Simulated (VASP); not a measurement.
# SrSbO3 (P1) in VASP: a series of runs, part 3 of 3

VASP 6.6.1.

## (6) Single point, r2SCAN

This run uses another cell than the first one, of 15.40 Å³/atom.

File POSCAR:

```
SrSbO3
1.0
    4.2546700000     -0.0085900000      0.0446300000
   -0.0085900000      4.2496000000      0.0464300000
    0.0446300000      0.0464300000      4.2602400000
Sr Sb O
1 1 3
Direct
    0.9933200000      0.0016200000      0.9992200000
    0.4977400000      0.4990800000      0.4973700000
    0.4886300000      0.4952000000      0.0012200000
    0.5056200422      0.0049969072      0.5091885968
    0.9991500000      0.4871800000      0.4972600000
```

File INCAR.step1:

```
PREC = Accurate
ENCUT = 520
ISMEAR = 1
SIGMA = 0.1
LREAL = F
LASPH = T
NELM = 80
NBANDS = 24
GGA = PE
ALGO = Normal
EDIFF = 1E-4
LWAVE = T
LCHARG = F
```

File INCAR.step2:

```
PREC = Accurate
ENCUT = 520
EDIFF = 1E-7
ISMEAR = 1
SIGMA = 0.1
LREAL = F
LASPH = T
NELM = 80
ALGO = Normal
ISIF = 2
LWAVE = F
LCHARG = F
METAGGA = R2SCAN
LMIXTAU = T
NBANDS = 24
ISTART = 1
```

File KPOINTS:

```
regular mesh
0
Gamma
  4 4 4
```

Potentials or basis: VASP PAW PBE potentials, release 64 (Sr_sv, Sb, O).

On the command line:

```
$ cat potpaw_PBE.64/Sr_sv/POTCAR potpaw_PBE.64/Sb/POTCAR potpaw_PBE.64/O/POTCAR > POTCAR
$ cp INCAR.step1 INCAR
$ mpirun -np 1 vasp_std > vasp.out
$ cp INCAR.step2 INCAR
$ mpirun -np 1 vasp_std > vasp.out
```

OUTCAR:

```text
PREC = Accurate
   ENCUT = 520
   EDIFF = 1E-7
   ISMEAR = 1
   LREAL = F
   LASPH = T
   NELM = 80
   ISIF = 2
   METAGGA = R2SCAN
   ISTART = 1

 ion  position               nearest neighbor table
   1  0.993  0.002  0.999-   5 2.94   3 2.97   4 2.97   4 2.97   4 2.99   5 2.99   3 3.01   5 3.01
                             3 3.02   3 3.03   5 3.09   4 3.11   2 3.62   2 3.64   2 3.67   2 3.68
   2  0.498  0.499  0.497-   4 2.10   3 2.12   5 2.12   5 2.13   3 2.15   4 2.15   1 3.62   1 3.64
                             1 3.67   1 3.68   1 3.70   1 3.71   1 3.73   1 3.73
   3  0.489  0.495  0.001-   2 2.12   2 2.15   1 2.97   1 3.01   1 3.02   1 3.03
   4  0.506  0.005  0.509-   2 2.10   2 2.15   1 2.97   1 2.97   1 2.99   1 3.11
   5  0.999  0.487  0.497-   2 2.12   2 2.13   1 2.94   1 2.99   1 3.01   1 3.09

  LATTYP: Found a triclinic cell.
 ALAT       =     5.9519463315
 B/A-ratio  =     0.7140290046
 C/A-ratio  =     0.7148775382
 COS(alpha) =     0.0039252513
 COS(beta)  =     0.0177927301
 COS(gamma) =     0.6984239743

  Lattice vectors:

 A1 = (   0.0532200000,  -4.2031700000,   4.2138100000)
 A2 = (   0.0085900000,  -4.2496000000,  -0.0464300000)
 A3 = (   4.2546700000,  -0.0085900000,   0.0446300000)

Analysis of symmetry for initial positions (statically):
=====================================================================
 Subroutine PRICEL returns:
 Original cell was already a primitive cell.

 Routine SETGRP: Setting up the symmetry group for a
 triclinic supercell.

 Subroutine GETGRP returns: Found  1 space group operations
 (whereof  1 operations were pure point group operations)
 out of a pool of  2 trial point group operations.

The static configuration has the point symmetry C_1 .

Analysis of symmetry for dynamics (positions and initial velocities):
=====================================================================
[... 135 lines left out ...]
     AMIX     =   0.40;   BMIX     =  1.00
     AMIX_MAG =   1.60;   BMIX_MAG =  1.00
  volume/ion in A,a.u.               =      15.40       103.94
  Fermi-wavevector in a.u.,A,eV,Ry     =   1.234233  2.332363 20.726190  1.523332
  Thomas-Fermi vector in A             =   2.368932
   LORBIT       =      0    0 simple, 1 ext, 2 COOP (PROOUT), +10 PAW based schemes
   METAGGA = R2SCAN    functional components
   LHFCALC =     F    Hartree Fock is set to
   AEXX    =    0.0000 exact exchange contribution
   IVDW    =     0    specifies the selected vdW correction
   LEPSILON=     F    determine dielectric tensor
   LRPA    =     F    only Hartree local field effects (RPA)
 non-spin polarized calculation
 Methfessel and Paxton  Order N= 1 SIGMA  =   0.10
  energy-cutoff  :      520.00
  volume of cell :       77.01
 maximum number of plane-waves:      2091
   NGX = 15   NGY = 15   NGZ = 15

 number of electron      33.0000004 magnetization

 Free energy of the ion-electron system (eV)
  ---------------------------------------------------
  ext. energy  EPLUGINS =         0.00000000
  ---------------------------------------------------
  free energy    TOTEN  =       -69.39099442 eV

  energy without entropy =      -69.38833337  energy(sigma->0) =      -69.39010741

 E-fermi :   6.4537     XC(G=0): -10.6748

 val. band max:        5.8807453622   @ k =  -0.0000   0.5000   0.0000
 cond. band min:       6.4906902043   @ k =   0.2500   0.0000   0.5000
 fundamental gap:      0.6099448421
 Fermi energy:         6.4537024124

 k-point     1 :       0.0000    0.0000    0.0000
  band No.  band energies     occupation
      1     -31.5426      2.00000
      2     -15.4756      2.00000
      3     -13.5311      2.00000
      4     -13.5125      2.00000
      5     -12.8624      2.00000
      6     -12.8551      2.00000
[... 637 lines left out ...]
     23      12.0165      0.00000
     24      12.8325      0.00000

 [... further k-points ...]

------------------------ aborting loop because EDIFF is reached ----------------------------------------

  FORCE on cell =-STRESS in cart. coord.  units (eV):
  Direction    XX          YY          ZZ          XY          YZ          ZX
  --------------------------------------------------------------------------------------
  -------------------------------------------------------------------------------------
  Total       -3.6142486     -3.5414643     -3.7107101      0.1347775     -0.5890678     -0.5930706
  in kB      -75.1937997    -73.6795342    -77.2006625      2.8040225    -12.2554498    -12.3387279
  external PRESSURE =     -75.3579988 kB  Pullay stress =       0.0000000 kB

 VOLUME and BASIS-vectors are now :
 -----------------------------------------------------------------------------
  energy-cutoff  :      520.00
  volume of cell :       77.01
      direct lattice vectors                 reciprocal lattice vectors
     4.254670000 -0.008590000  0.044630000     0.235062757  0.000502112 -0.002467975
    -0.008590000  4.249600000  0.046430000     0.000502112  0.235345361 -0.002570159
     0.044630000  0.046430000  4.260240000    -0.002467975 -0.002570159  0.234782425

 POSITION                                       TOTAL-FORCE (eV/Angst)
 -----------------------------------------------------------------------------------
      4.27083      0.04475      4.30132         0.018593      0.079545     -0.056712
      2.13563      2.13971      2.16430        -0.050840     -0.051534      0.143877
      2.07476      2.10026      0.05000         0.110183      0.093530     -0.018730
      2.17393      0.04053      2.19206        -0.028978     -0.286534     -0.081295
      4.26906      2.08483      2.18566        -0.048958      0.164993      0.012859
 -----------------------------------------------------------------------------------
    total drift:                                0.000548      0.001228     -0.001925

  FREE ENERGIE OF THE ION-ELECTRON SYSTEM (eV)
  ---------------------------------------------------
  free  energy   TOTEN  =       -69.3909944229 eV

  energy  without entropy=      -69.3883333696  energy(sigma->0) =      -69.39010741
```

Wall time 68 s (1 thread of Intel Xeon 6975P-C (Granite Rapids), shared host); peak memory 0.23 GiB.

What came out:

| Property | Result |
| --- | --- |
| Free energy | -69.3910 eV |
| Pressure | -7.5 GPa |
| Largest force | 0.299 eV/Å |
| Band gap on the k mesh | zero (an odd number of electrons rules out a gap without spin polarisation) |

Forces on the atoms (eV/Å):
```
Sr   0.019  0.080 -0.057
Sb  -0.051 -0.052  0.144
O    0.110  0.094 -0.019
O   -0.029 -0.287 -0.081
O   -0.049  0.165  0.013
```

Stress tensor (GPa, compression positive):
```
-7.52  0.28 -1.23
 0.28 -7.37 -1.23
-1.23 -1.23 -7.72
```

Levels at points of the mesh, in eV from the Fermi level:
```csv
k point,band 14,band 15,band 16,band 17,band 18,band 19
"(0.00, 0.00, 0.00)",-4.19,-4.12,-4.05,-4.00,2.31,2.34
"(0.50, 0.00, 0.00)",-4.50,-4.41,-4.23,-0.59,3.36,3.69
"(0.00, 0.50, 0.00)",-4.51,-4.42,-4.23,-0.57,3.37,3.70
"(0.50, 0.50, 0.00)",-4.80,-4.66,-3.35,1.57,3.34,3.47
"(0.00, 0.00, 0.50)",-4.49,-4.35,-4.31,-0.59,3.34,3.66
"(0.50, 0.00, 0.50)",-4.77,-4.66,-3.34,1.58,3.24,3.49
"(0.00, 0.50, 0.50)",-4.78,-4.66,-3.35,1.60,3.26,3.51
"(0.50, 0.50, 0.50)",-3.31,-3.30,-3.28,1.20,1.49,1.67
```

Caveat: the k points lie up to 0.37 Å⁻¹ apart, too coarse for converged energies and pressures of a metal; the PAW data sets were made with another functional, which shifts forces and pressure a little; spin-orbit coupling is left out, which moves the levels of the heavy elements; an odd number of electrons without spin polarisation forces a metal; a magnetic or distorted state may lie lower.

## (7) Summary

| cell | gap on the mesh (eV) | pressure (GPa) | largest force (eV/Å) |
| --- | --- | --- | --- |
| a = 4.248, b = 4.243, c = 4.254 Å, angles 88.8, 88.8, 90.2°, 5 atoms, atomic positions A | none | -7.0 | 0.18 |
| a = 4.255, b = 4.250, c = 4.261 Å, angles 88.8, 88.8, 90.2°, 5 atoms, atomic positions A | none | -7.6 | 0.18 |
| a = 4.255, b = 4.250, c = 4.261 Å, angles 88.8, 88.8, 90.2°, 5 atoms, atomic positions B | none | -7.6 | 0.21 |
| a = 4.255, b = 4.250, c = 4.261 Å, angles 88.8, 88.8, 90.2°, 5 atoms, atomic positions C | none | -7.6 | 0.19 |
| a = 4.255, b = 4.250, c = 4.261 Å, angles 88.8, 88.8, 90.2°, 5 atoms, atomic positions D | none | -7.5 | 0.30 |

Alike in all rows: task single point; level r2SCAN; potentials or basis VASP PAW PBE potentials, release 64 (Sr_sv, Sb, O); no spin polarisation; k mesh 4 × 4 × 4; cutoff (eV) 520; smearing methfessel-paxton 0.1 eV.

Caveats: all runs use coarse meshes; the PAW data sets were made with another functional, which shifts forces and pressure a little; spin-orbit coupling is left out, which moves the levels of the heavy elements; an odd number of electrons without spin polarisation forces a metal; a magnetic or distorted state may lie lower.

Absolute energies hang on the potentials; compare differences alone.

The gap in the log of VASP goes by the Fermi energy; the results here count the filled bands.